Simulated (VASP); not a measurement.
# SrAs2Ru2 (I4/mmm) in VASP: single point with r2SCAN

Aim: the single point of SrAs2Ru2 with r2SCAN.

Everything below comes from runs of VASP 6.6.1. Logs are shortened: lines on timing, memory, paths and dates and some standing lists are left out, and cuts for length are marked.

## Step 1: The cell of the first run

The structure is tetragonal, space group I4/mmm (No. 139). The conventional cell has a = 4.167 Å, b = 4.167 Å, c = 11.446 Å, α = 90.00°, β = 90.00°, γ = 90.00°. Sr (site symmetry 4/mmm) has 10 As at 3.37 to 4.08 Å and 8 Ru at 3.54 Å and 4 Sr at 4.17 Å within 4.4 Å. Within 3.4 Å of As (site symmetry 4mm) lie 4 Ru at 2.41 Å and 1 As at 3.28 Å and 4 Sr at 3.37 Å. Ru (site symmetry -4m2) has 4 As at 2.41 Å and 4 Ru at 2.95 Å within 3.2 Å.

## Step 2: Single point, r2SCAN

POSCAR

```
SrAs2Ru2
1.0
   -2.0833402739      2.0833402739      5.7229339400
    2.0833402739     -2.0833402739      5.7229339400
    2.0833402739      2.0833402739     -5.7229339400
Sr As Ru
1 2 2
Direct
    0.0000000000      0.0000000000      0.0000000000
    0.6434715085      0.6434715085      0.0000000000
    0.3565284915      0.3565284915      0.0000000000
    0.2500000000      0.7500000000      0.5000000000
    0.7500000000      0.2500000000      0.5000000000
```

INCAR.step1

```
ALGO     = Normal         # electronic algorithm
EDIFF    = 1E-4           # SCF threshold, eV
ENCUT    = 520            # plane-wave cutoff, eV
GGA      = PE             # functional
ISMEAR   = 0              # smearing method
LASPH    = T              # aspherical terms in the spheres
LCHARG   = F              # write CHGCAR
LREAL    = F              # projectors in reciprocal space
LWAVE    = T              # write WAVECAR
NBANDS   = 32             # bands
NELM     = 100            # most SCF steps
PREC     = Accurate       # precision mode
SIGMA    = 0.1            # smearing width, eV
```

INCAR.step2

```
ALGO     = Normal         # electronic algorithm
EDIFF    = 1E-6           # SCF threshold, eV
ENCUT    = 520            # plane-wave cutoff, eV
ISIF     = 2              # what is computed and relaxed
ISMEAR   = 0              # smearing method
ISTART   = 1            
LASPH    = T              # aspherical terms in the spheres
LCHARG   = F              # write CHGCAR
LMIXTAU  = T            
LREAL    = F              # projectors in reciprocal space
LWAVE    = F              # write WAVECAR
METAGGA  = R2SCAN         # meta-GGA
NBANDS   = 32             # bands
NELM     = 100            # most SCF steps
PREC     = Accurate       # precision mode
SIGMA    = 0.1            # smearing width, eV
```

KPOINTS

```
k-points
0
Gamma
  12 12 12
```

Potentials or basis: VASP PAW PBE potentials, release 64 (Sr_sv, As, Ru_pv).

On the command line:

```bash
> cat potpaw_PBE.64/Sr_sv/POTCAR potpaw_PBE.64/As/POTCAR potpaw_PBE.64/Ru_pv/POTCAR > POTCAR
> cp INCAR.step1 INCAR
> mpirun -np 1 vasp_std > vasp.out
> cp INCAR.step2 INCAR
> mpirun -np 1 vasp_std > vasp.out
```

OUTCAR:

```text
EDIFF = 1E-6
   ENCUT = 520
   ISIF = 2
   ISMEAR = 0
   ISTART = 1
   LASPH = T
   LREAL = F
   METAGGA = R2SCAN
   NELM = 100
   PREC = Accurate

 ion  position               nearest neighbor table
   1  0.000  0.000  0.000-   2 3.37   2 3.37   2 3.37   3 3.37   2 3.37   3 3.37   3 3.37   3 3.37
                             4 3.54   4 3.54   5 3.54   5 3.54   5 3.54   4 3.54   4 3.54   5 3.54
   2  0.643  0.643  0.000-   4 2.41   5 2.41   4 2.41   5 2.41   1 3.37   1 3.37   1 3.37   1 3.37

   3  0.357  0.357  0.000-   4 2.41   5 2.41   4 2.41   5 2.41   1 3.37   1 3.37   1 3.37   1 3.37

   4  0.250  0.750  0.500-   3 2.41   2 2.41   3 2.41   2 2.41   5 2.95   5 2.95   5 2.95   5 2.95
                             1 3.54   1 3.54   1 3.54   1 3.54
   5  0.750  0.250  0.500-   3 2.41   2 2.41   3 2.41   2 2.41   4 2.95   4 2.95   4 2.95   4 2.95
                             1 3.54   1 3.54   1 3.54   1 3.54

  LATTYP: Found a body centered tetragonal cell.
 ALAT       =     4.1666805478
 C/A-ratio  =     2.7469991396

  Lattice vectors:

 A1 = (  -2.0833402739,   2.0833402739,   5.7229339400)
 A2 = (   2.0833402739,  -2.0833402739,   5.7229339400)
 A3 = (   2.0833402739,   2.0833402739,  -5.7229339400)

Analysis of symmetry for initial positions (statically):
=====================================================================
 Subroutine PRICEL returns:
 Original cell was already a primitive cell.

 Routine SETGRP: Setting up the symmetry group for a
 body centered tetragonal supercell.

 Subroutine GETGRP returns: Found 16 space group operations
 (whereof 16 operations were pure point group operations)
 out of a pool of 16 trial point group operations.

The static configuration has the point symmetry D_4h.

Analysis of symmetry for dynamics (positions and initial velocities):
=====================================================================
 Subroutine PRICEL returns:
 Original cell was already a primitive cell.

 Routine SETGRP: Setting up the symmetry group for a
 body centered tetragonal supercell.

 Subroutine GETGRP returns: Found 16 space group operations
 (whereof 16 operations were pure point group operations)
 out of a pool of 16 trial point group operations.

The dynamic configuration has the point symmetry D_4h.

 Subroutine INISYM returns: Found 16 space group operations
 (whereof 16 operations are pure point group operations),
 and found     1 'primitive' translations

----------------------------------------------------------------------------------------

                                     Primitive cell

  volume of cell :      99.3572

  direct lattice vectors                    reciprocal lattice vectors
    -2.083340274  2.083340274  5.722933940     0.000000000  0.239999200  0.087367774
     2.083340274 -2.083340274  5.722933940     0.239999200  0.000000000  0.087367774
     2.083340274  2.083340274 -5.722933940     0.239999200  0.239999200  0.000000000

  length of vectors
     6.436814917  6.436814917  6.436814917     0.255407017  0.255407017  0.339410124

  position of ions in fractional coordinates (direct lattice)
     0.000000000  0.000000000  0.000000000
     0.643471508  0.643471508  0.000000000
     0.356528492  0.356528492  0.000000000
     0.250000000  0.750000000  0.500000000
     0.750000000  0.250000000  0.500000000

  ion indices of the primitive-cell ions
   primitive index   ion index
                 1           1
                 2           2
                 3           3
                 4           4
                 5           5

----------------------------------------------------------------------------------------

 KPOINTS: k-points

Automatic generation of k-mesh.
 Grid dimensions read from file:
 generate k-points for:   12   12   12

 Generating k-lattice:

  Cartesian coordinates                     Fractional coordinates (reciprocal lattice)
     0.000000000  0.019999933  0.007280648     0.083333333  0.000000000  0.000000000
     0.019999933  0.000000000  0.007280648     0.000000000  0.083333333  0.000000000
     0.019999933  0.019999933  0.000000000     0.000000000  0.000000000  0.083333333

  Length of vectors
     0.021283918  0.021283918  0.028284177

  Shift w.r.t. Gamma in fractional coordinates (k-lattice)
     0.000000000  0.000000000  0.000000000

 Subroutine IBZKPT returns following result:
 ===========================================

 Found    163 irreducible k-points:

 Following reciprocal coordinates:
            Coordinates               Weight
  0.000000  0.000000  0.000000      1.000000
  0.083333 -0.000000  0.000000      8.000000
  0.166667 -0.000000  0.000000      8.000000
  0.250000 -0.000000  0.000000      8.000000
  0.333333 -0.000000  0.000000      8.000000
  0.416667 -0.000000  0.000000      8.000000
[... 16 lines left out ...]
  0.500000  0.166667  0.000000     16.000000
 -0.416667  0.166667 -0.000000     16.000000
 [... further k-points ...]
   k-points           NKPTS =    163   k-points in BZ     NKDIM =    163   number of bands    NBANDS=     32
   number of dos      NEDOS =    301   number of ions     NIONS =      5
   total plane-waves  NPLWV = 110592
   dimension x,y,z NGX =    48 NGY =   48 NGZ =   48
   dimension x,y,z NGXF=    96 NGYF=   96 NGZF=   96
   ions per type =               1   2   2
   NGX,Y,Z   is equivalent  to a cutoff of  12.40, 12.40, 12.40 a.u.
   NGXF,Y,Z  is equivalent  to a cutoff of  24.79, 24.79, 24.79 a.u.
 SYSTEM =  unknown system
   PREC   = accura    normal or accurate (medium, high low for compatibility)
   ISTART =      1    job   : 0-new  1-cont  2-samecut
   ICHARG =      0    charge: 1-file 2-atom 10-const
   ISPIN  =      1    spin polarized calculation?
   LNONCOLLINEAR =      F non collinear calculations
   LSORBIT =      F    spin-orbit coupling
   LASPH  =      T    aspherical Exc in radial PAW
   ENCUT  =  520.0 eV  38.22 Ry    6.18 a.u.  11.97 11.97 11.97*2*pi/ulx,y,z
   NELM   =    100;   NELMIN=  2; NELMDL=  0     # of ELM steps
   EDIFF  = 0.1E-05   stopping-criterion for ELM
   LREAL  =      F    real-space projection
[... 7 lines left out ...]
   TEBEG  =    0.0;   TEEND  =   0.0 temperature during run
   PSTRESS=    0.0 pullay stress
   NELECT =      48.0000    total number of electrons
   NUPDOWN=      -1.0000    fix difference up-down
   EMIN   =  10.00;   EMAX   =-10.00  energy-range for DOS
   EFERMI =   0.00;   METHOD = LEGACY
   ISMEAR =     0;   SIGMA  =   0.10  broadening in eV -4-tet -1-fermi 0-gaus
   EFERMI_NEDOS =   21; number of points for ismear=-14 and -15
   IALGO  =     38    algorithm
   IMIX   =      4    mixing-type and parameters
     AMIX     =   0.40;   BMIX     =  1.00
     AMIX_MAG =   1.60;   BMIX_MAG =  1.00
  volume/ion in A,a.u.               =      19.87       134.10
  Fermi-wavevector in a.u.,A,eV,Ry     =   1.284563  2.427473 22.451015  1.650103
  Thomas-Fermi vector in A             =   2.416750
   LORBIT       =      0    0 simple, 1 ext, 2 COOP (PROOUT), +10 PAW based schemes
   METAGGA = R2SCAN    functional components
   LHFCALC =     F    Hartree Fock is set to
   AEXX    =    0.0000 exact exchange contribution
   IVDW    =     0    specifies the selected vdW correction
   LEPSILON=     F    determine dielectric tensor
   LRPA    =     F    only Hartree local field effects (RPA)
 non-spin polarized calculation
 Gauss-broadening in eV      SIGMA  =   0.10
  energy-cutoff  :      520.00
  volume of cell :       99.36
 maximum number of plane-waves:      2691
   NGX = 23   NGY = 23   NGZ = 23

 number of electron      48.0000001 magnetization

 Free energy of the ion-electron system (eV)
  ---------------------------------------------------
  ext. energy  EPLUGINS =         0.00000000
  ---------------------------------------------------
  free energy    TOTEN  =       -99.23763191 eV

  energy without entropy =      -99.23011055  energy(sigma->0) =      -99.23387123

 E-fermi :   6.9245     XC(G=0): -11.5804

 val. band max:        6.9235292539   @ k =   0.5000   0.2500   0.0833
 cond. band min:       6.9297234053   @ k =  -0.2500  -0.3333   0.1667
 fundamental gap:      0.0061941514
 Fermi energy:         6.9245164919

 k-point     1 :       0.0000    0.0000    0.0000
  band No.  band energies     occupation
      1     -36.9989      2.00000
      2     -36.9989      2.00000
      3     -36.7668      2.00000
      4     -36.7668      2.00000
      5     -36.7087      2.00000
      6     -36.6455      2.00000
[... 24 lines left out ...]
     31      11.8402      0.00000
     32      12.0747      0.00000

 k-point     2 :       0.0833   -0.0000    0.0000
  band No.  band energies     occupation
      1     -36.9956      2.00000
      2     -36.9950      2.00000
      3     -36.7714      2.00000
      4     -36.7708      2.00000
      5     -36.7076      2.00000
      6     -36.6466      2.00000
[... 24 lines left out ...]
     31      12.0432      0.00000
     32      12.2212      0.00000

 k-point     3 :       0.1667   -0.0000    0.0000
  band No.  band energies     occupation
      1     -36.9858      2.00000
      2     -36.9835      2.00000
      3     -36.7848      2.00000
      4     -36.7825      2.00000
      5     -36.7043      2.00000
      6     -36.6497      2.00000
[... 24 lines left out ...]
     31      11.9052      0.00000
     32      12.3867      0.00000

 k-point     4 :       0.2500   -0.0000    0.0000
  band No.  band energies     occupation
      1     -36.9697      2.00000
      2     -36.9652      2.00000
      3     -36.8057      2.00000
      4     -36.8011      2.00000
      5     -36.6992      2.00000
      6     -36.6546      2.00000
[... 654 lines left out ...]
     31      11.7688      0.00000
     32      12.2321      0.00000

 k-point    23 :       0.5000    0.1667    0.0000
  band No.  band energies     occupation
      1     -36.9636      2.00000
      2     -36.9636      2.00000
      3     -36.8137      2.00000
      4     -36.8137      2.00000
      5     -36.6766      2.00000
      6     -36.6766      2.00000
[... 24 lines left out ...]
     31      11.8443      0.00000
     32      12.0959      0.00000

 k-point    24 :      -0.4167    0.1667   -0.0000
  band No.  band energies     occupation
      1     -36.9865      2.00000
      2     -36.9350      2.00000
      3     -36.8421      2.00000
      4     -36.7897      2.00000
      5     -36.6837      2.00000
      6     -36.6695      2.00000
[... 24 lines left out ...]
     31      11.9407      0.00000
     32      12.1739      0.00000

 [... further k-points ...]
[... 5 lines left out ...]
  --------------------------------------------------------------------------------------
  -------------------------------------------------------------------------------------
  Total        0.1941456      0.1941456      0.1370998      0.0000000     -0.0000000      0.0000000
  in kB        3.1306831      3.1306831      2.2107942      0.0000000     -0.0000000      0.0000000
  external PRESSURE =       2.8240534 kB  Pullay stress =       0.0000000 kB

 VOLUME and BASIS-vectors are now :
 -----------------------------------------------------------------------------
  energy-cutoff  :      520.00
  volume of cell :       99.36
      direct lattice vectors                 reciprocal lattice vectors
    -2.083340274  2.083340274  5.722933940     0.000000000  0.239999200  0.087367774
     2.083340274 -2.083340274  5.722933940     0.239999200  0.000000000  0.087367774
     2.083340274  2.083340274 -5.722933940     0.239999200  0.239999200  0.000000000

 POSITION                                       TOTAL-FORCE (eV/Angst)
 -----------------------------------------------------------------------------------
      0.00000      0.00000      0.00000         0.000000      0.000000     -0.000000
      0.00000      0.00000      7.36509         0.000000      0.000000     -0.026602
      0.00000      0.00000      4.08078        -0.000000     -0.000000      0.026602
      2.08334      0.00000      2.86147         0.000000      0.000000     -0.000000
      0.00000      2.08334      2.86147         0.000000      0.000000     -0.000000
 -----------------------------------------------------------------------------------
    total drift:                                0.000000     -0.000000      0.000000

  FREE ENERGIE OF THE ION-ELECTRON SYSTEM (eV)
  ---------------------------------------------------
  free  energy   TOTEN  =       -99.2376319089 eV

  energy  without entropy=      -99.2301105527  energy(sigma->0) =      -99.23387123
```

Wall time 72 min (1 thread of Intel Xeon 8259CL, shared host); peak memory 0.72 GiB.

Results:

| Item | Value |
| --- | --- |
| Free energy | -99.2376 eV |
| Pressure | 0.3 GPa |
| Largest force | 0.027 eV/Å |
| Band gap on the k mesh | zero (bands 24 and 25 overlap by 1.57 eV) |

Forces on the atoms (eV/Å):
```
Sr   0.000  0.000  0.000
As   0.000  0.000 -0.027
As   0.000  0.000  0.027
Ru   0.000  0.000  0.000
Ru   0.000  0.000  0.000
```

Levels at points of the mesh, in eV from the Fermi level:
```tsv
k point	band 21	band 22	band 23	band 24	band 25	band 26	band 27	band 28
(0.00, 0.00, 0.00)	-0.93	-0.35	-0.14	-0.14	1.08	1.25	2.44	2.99
(0.50, 0.00, 0.00)	-2.02	-2.00	-1.33	-0.91	1.35	1.59	2.12	2.94
(0.50, 0.50, 0.00)	-2.46	-0.92	-0.83	-0.75	-0.74	-0.64	1.41	1.54
(0.50, 0.50, 0.50)	-0.34	0.13	0.13	0.35	0.87	1.25	2.49	3.80
```

Caveat: the PAW data sets were made with another functional, which shifts forces and pressure a little.
